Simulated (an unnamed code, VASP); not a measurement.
# Cross-check of SiO2 (Quartz) between VASP and the unnamed code

Aim: how closely do two programs agree when they are given the same cell, functional and k mesh? The cell is taken from a series of runs on this material, whose earlier steps may have relaxed, scaled, displaced or heated it; both programs get it as it stands.

Main program and level: unnamed code; plane waves, with VASP 6.6.1 beside it; PBEsol and LDA.

### 1. The starting structure

The structure is trigonal, space group P3_121 (No. 152). The conventional cell has a = 4.916 Å, b = 4.916 Å, c = 5.409 Å, α = 90.00°, β = 90.00°, γ = 120.00°. Nearest to Si lie 4 O at 1.61 Å. Nearest to O lie 2 Si at 1.61 Å. Farther neighbours and most contacts between anions are not listed.

Coordinates:

```cif
data_structure
_symmetry_space_group_name_H-M 'P3_121'
_symmetry_Int_Tables_number 152
_cell_length_a 4.9158
_cell_length_b 4.9158
_cell_length_c 5.4091
_cell_angle_alpha 90.000
_cell_angle_beta 90.000
_cell_angle_gamma 120.000
_cell_volume 113.20
loop_
_atom_site_label
_atom_site_type_symbol
_atom_site_symmetry_multiplicity
_atom_site_Wyckoff_symbol
_atom_site_fract_x
_atom_site_fract_y
_atom_site_fract_z
_atom_site_occupancy
Si1 Si 3 a 0.46970 0.46970 0.00000 1
O1 O 6 c 0.85380 0.26800 0.45233 1
```

### 2. The unnamed code: dielectric response, PBEsol

The unnamed code runs on its default PAW (the set named soft_2) files.

The response to a field tests empty states and converges slowly with the mesh.

Input file input.yaml:

```yaml
crystal:
  lattice:
    - [4.9158, 0.0, 0.0]
    - [-2.4579, 4.2572076799, 0.0]
    - [0.0, 0.0, 5.4091]
  atoms:
    - { symbol: Si, position: [0.4697, 0.4697, 0.0] }
    - { symbol: Si, position: [0.0, 0.5303, 0.6666666667] }
    - { symbol: Si, position: [0.5303, 0.0, 0.3333333333] }
    - { symbol: O, position: [0.8538, 0.268, 0.4523333333] }
    - { symbol: O, position: [0.732, 0.5858, 0.7856666667] }
    - { symbol: O, position: [0.4142, 0.1462, 0.119] }
    - { symbol: O, position: [0.268, 0.8538, 0.5476666667] }
    - { symbol: O, position: [0.5858, 0.732, 0.2143333333] }
    - { symbol: O, position: [0.1462, 0.4142, 0.881] }
kpoints:
  mp_grid: { grid: [5, 5, 4] }
scf:
  occupations: { method: fixed }
hamiltonian:
  xc: pbesol
  pseudopotentials: { kind: paw }
dielectric: {}
```

Command:

```console
$ dft run input.yaml --threads 8 --pin off --max-ram 16384MiB --backend cpu --events-out ev --progress --plain --runs-dir out
```

Numbers of over 12 decimals in the logs are rounded to 6 here.

What it wrote:

```text
Engine: dft, aarch64-unknown-linux-gnu
Pseudopotentials: kind: paw
Pseudopotential: Si, paw, valence charge 4, recommended cutoff 420 eV (normal), Si.paw
Pseudopotential: O, paw, valence charge 6, recommended cutoff 420 eV (normal), O.paw
Functional definition: PBEsol
  exchange = pbesol_x
  correlation = pbesol_c
Crystal: 9 atoms, lattice volume = 113.199 Å³
Basis set: ecut = 420 eV, 2209 PW (Γ), exchange–correlation on 72×72×96 points (8 copies of the dense FFT grid, shifted against one another)
Bands: 33, of which v1, the nominal top of the filled ones, is band 24 counted from 1 (23 counted from 0)
Symmetry: 6 space group operations
k-points: 51 of 100 (irreducible under 1 space group operation, time reversal used)
Non-local potential: Si, projectors of the file, l = 0: 2, l = 1: 2, l = 2: 2
Non-local potential: O, projectors of the file, l = 0: 2, l = 1: 2, l = 2: 1
PAW form: soft (Blöchl's): semilocal exchange-correlation on the pseudo side does not see the compensation charge
PAW frozen core: Si, regenerated for the run's functional, and the local potential with it (the file was generated under x = pbe(κ = 0.804, μ = 0.219515), c = pbe(β = 0.066725))
PAW frozen core: O, regenerated for the run's functional, and the local potential with it (the file was generated under x = pbe(κ = 0.804, μ = 0.219515), c = pbe(β = 0.066725))
PAW one-centre angular grid: Si, 110 points (default); XC on 64 Gauss nodes
PAW one-centre angular grid: O, 110 points (default); XC on 64 Gauss nodes
Initial density: superposition of atomic densities (neutral atoms: chi_scale 0, normalization atom), corrected by the library's trained network
Initial wavefunctions: pseudopotential atomic-orbital guess
Functional: x = pbesol(κ = 0.804, μ = 0.123457), c = pbesol(β = 0.046)
SCF iter   1: F=—  HF=-5239.844978 eV  |F-HF|=—  |Δ(HF+E_count)|=         —  Δρ=1.22e-2  dr2=1.28e-1  ethr=1.77e-3  ⟨swp⟩=5.0  Hψ=7704  notcnv=0  defer=316
preconditioner: auto → Resta (q_TF=auto, 2.365 Å⁻¹)  ε∞=3.1  [insulator: Δε(μ)=5.772 eV  Ē_g=16.816 eV  n_scr=22 (ndim 8)  ℏωp=24.2 eV  f_vac=0.113  ε∞_Penn≈3.1]
SCF iter   2: F=—  HF=-5239.808384 eV  |F-HF|=—  |Δ(HF+E_count)|=   3.66e-2  Δρ=1.66e-3  dr2=1.17e-3  ethr=2.67e-4  ⟨swp⟩=2.0  Hψ=3025  notcnv=0  defer=350
SCF iter   3: F=—  HF=-5239.808741 eV  |F-HF|=—  |Δ(HF+E_count)|=   3.57e-4  Δρ=7.76e-4  dr2=4.37e-4  ethr=2.43e-6  ⟨swp⟩=2.0  Hψ=2599  notcnv=0  defer=356
SCF iter   4: F=—  HF=-5239.808978 eV  |F-HF|=—  |Δ(HF+E_count)|=   2.38e-4  Δρ=1.72e-4  dr2=3.02e-5  ethr=9.11e-7  ⟨swp⟩=2.4  Hψ=2376  notcnv=0  defer=356
SCF iter   5: F=—  HF=-5239.809005 eV  |F-HF|=—  |Δ(HF+E_count)|=   2.71e-5  Δρ=2.35e-5  dr2=9.63e-7  ethr=6.29e-8  ⟨swp⟩=3.0  Hψ=3249  notcnv=0  defer=252
SCF iter   6: F=—  HF=-5239.809008 eV  |F-HF|=—  |Δ(HF+E_count)|=   2.53e-6  Δρ=3.47e-6  dr2=1.46e-8  ethr=2.01e-9  ⟨swp⟩=2.0  Hψ=2712  notcnv=0  defer=132
SCF iter   7: F=—  HF=-5239.809008 eV  |F-HF|=—  |Δ(HF+E_count)|=   5.19e-8  Δρ=9.87e-7  dr2=1.01e-9  ethr=3.03e-11  ⟨swp⟩=2.0  Hψ=2802  notcnv=0  defer=133
SCF iter   8: F=-5239.809008 eV  HF=-5239.809008 eV  |F-HF|=4.55e-11  |Δ(HF+E_count)|=   3.28e-9  Δρ=1.31e-7  dr2=1.66e-11  ethr=1.00e-12  ⟨swp⟩=12.6  Hψ=7683  notcnv=0
SCF 1 converged in 8 iterations: F = -5239.809008 eV  dr2 = 1.66e-11
  greatest PAW one-centre occupation: 0.862 electrons in one spin orbital (limit 2), on the O atom at site 8 (counted from 0), in its partial waves of l = 0
NSCF: frozen V_eff on 8 k-points
DFPT response loops at Γ: preconditioner auto → none (the input reference at scf.mixing.eps_inf says where Resta's filter doesn't serve); β = 0.50; Broyden in place of MSR1
SCF converged after 8 iterations
Free energy (F): -5239.809008 eV
Harris-Foulkes:  -5239.809008 eV  (|F-HF|=4.55e-11)
Internal energy: -5239.809008 eV  (E = F + TS)
E sigma→0 (E₀):  -5239.809008 eV
Fermi energy:    2.434194 eV
--- Per-component energies (eV) ---
  E_band       = -209.878065
  E_kinetic    = 1206.571140
  E_local      = -2952.736610  (includes V_loc(G=0)·N_el)
  E_nonlocal   = 364.220116
  E_hartree    = 1054.812280
  E_xc         = -605.601200
  E_vxc        = -707.205153  (∫ρ·V_xc dr)
  E_paw        = -2418.421856  (= ΣΔE_a)
  E_vpaw       = -230.367735  (= ΣTr[D̂ρ^β])
  E_aug_tail   = 0.015617  (compensation charges beyond the density's cutoff)
  E_ewald      = -1888.974903
  E_core_change = 0.306409  (= ΣΔE_core)
  E_smearing   = -0.000000  (= −TS)
  E_closure    = -0.000000  (closes the sum)
  Σ components = -5239.809008   (vs F -5239.809008, Δ=0.00e0)
--- Band table (eV; the first three rows and the last of 51) ---
  k-point 0: bands = [... 20 lower, 1.4355, 1.7552, 2.1244, 2.1244, 8.3185, 11.6119, 11.6119, 12.0750, ... 5 higher]
  k-point 1: bands = [... 20 lower, 1.3631, 1.9085, 2.2171, 2.3498, 8.9202, 11.4443, 11.5524, 11.5697, ... 5 higher]
  k-point 2: bands = [... 20 lower, 1.2312, 2.2308, 2.2308, 2.3532, 10.2746, 10.2746, 11.3313, 12.0457, ... 5 higher]
  k-point 50: bands = [... 20 lower, 1.4944, 1.6573, 2.0443, 2.3346, 10.2091, 11.5750, 11.9739, 12.2246, ... 5 higher]
--- Dielectric response (ions clamped): 2 representative field directions + reference, on 51 of 100 k-points (Σ response iterations 17) ---
  k mesh reduced under 1 symmetry operation, with k and −k counted as one. Each operation leaves every solved perturbation unchanged. A smaller set is not considered because the run solves the response to a homogeneous field
  ε∞ (high-frequency dielectric tensor):
        2.475715    -0.000000     0.000000
       -0.000000     2.475715     0.000000
       -0.000000    -0.000000     2.508344
  Born effective charges Z* (e; rows j = field, columns β = displacement):
    site 0:
         3.49417   -0.29422   -0.25805
        -0.29422    3.15443    0.14899
         0.22298   -0.12874    3.44463
    site 1:
         3.49417    0.29422    0.25805
         0.29422    3.15443    0.14899
        -0.22298   -0.12874    3.44463
    site 2:
         2.98456   -0.00000    0.00000
        -0.00000    3.66404   -0.29797
        -0.00000    0.25747    3.44463
    site 3:
        -1.30873   -0.52513   -0.34307
        -0.47281   -2.01557   -0.72830
        -0.28380   -0.76776   -1.72232
    site 4:
        -2.27098   -0.08275    0.80226
        -0.03042   -1.05332    0.06704
         0.80680    0.13810   -1.72232
    site 5:
        -1.40674    0.52939   -0.45919
         0.58172   -1.91756    0.66126
        -0.52300    0.62966   -1.72232
    site 6:
        -1.40674   -0.52939    0.45919
        -0.58172   -1.91756    0.66126
         0.52300    0.62966   -1.72232
    site 7:
        -1.30873    0.52513    0.34307
         0.47281   -2.01557   -0.72830
         0.28380   -0.76776   -1.72232
    site 8:
        -2.27098    0.08275   -0.80226
         0.03042   -1.05332    0.06704
        -0.80680    0.13810   -1.72232
  Z* charge neutrality: 2.993e-5 e pre-enforcement
  k-mesh period / interband length: 21.6 Å / 0.96 Å = 22.48 at k = (0.0000, 0.0000, 0.0000), direct gap 6.194 eV — 14 or more, which is no proof of convergence
```

Run time: 18 s. Hardware: 8 threads of Arm Neoverse V1, shared host; peak memory 1 GiB.

In the SCF lines HF is the Harris–Foulkes energy and dr2 the Hartree energy of the density residual, in eV; the loop may stop once dr2 is under the threshold and the program's other checks hold. Hψ counts applications of the Hamiltonian.

[end of part 1 of 3]

[Lines on the potential files, build, host, timing and source positions are cut from VASP's logs without a mark.]

[Logs are printed without paths, hosts, clocks, repeated set-up lines and the standing remarks that a program may print on its own settings, such as how far it seeks lower states.]

[Hosts, paths, dates, database ids (printed as entryN), source tags and the programs' standing remarks are cut or masked in the printed files.]

[VASP runs that did not converge can be left out without a line of their own.]
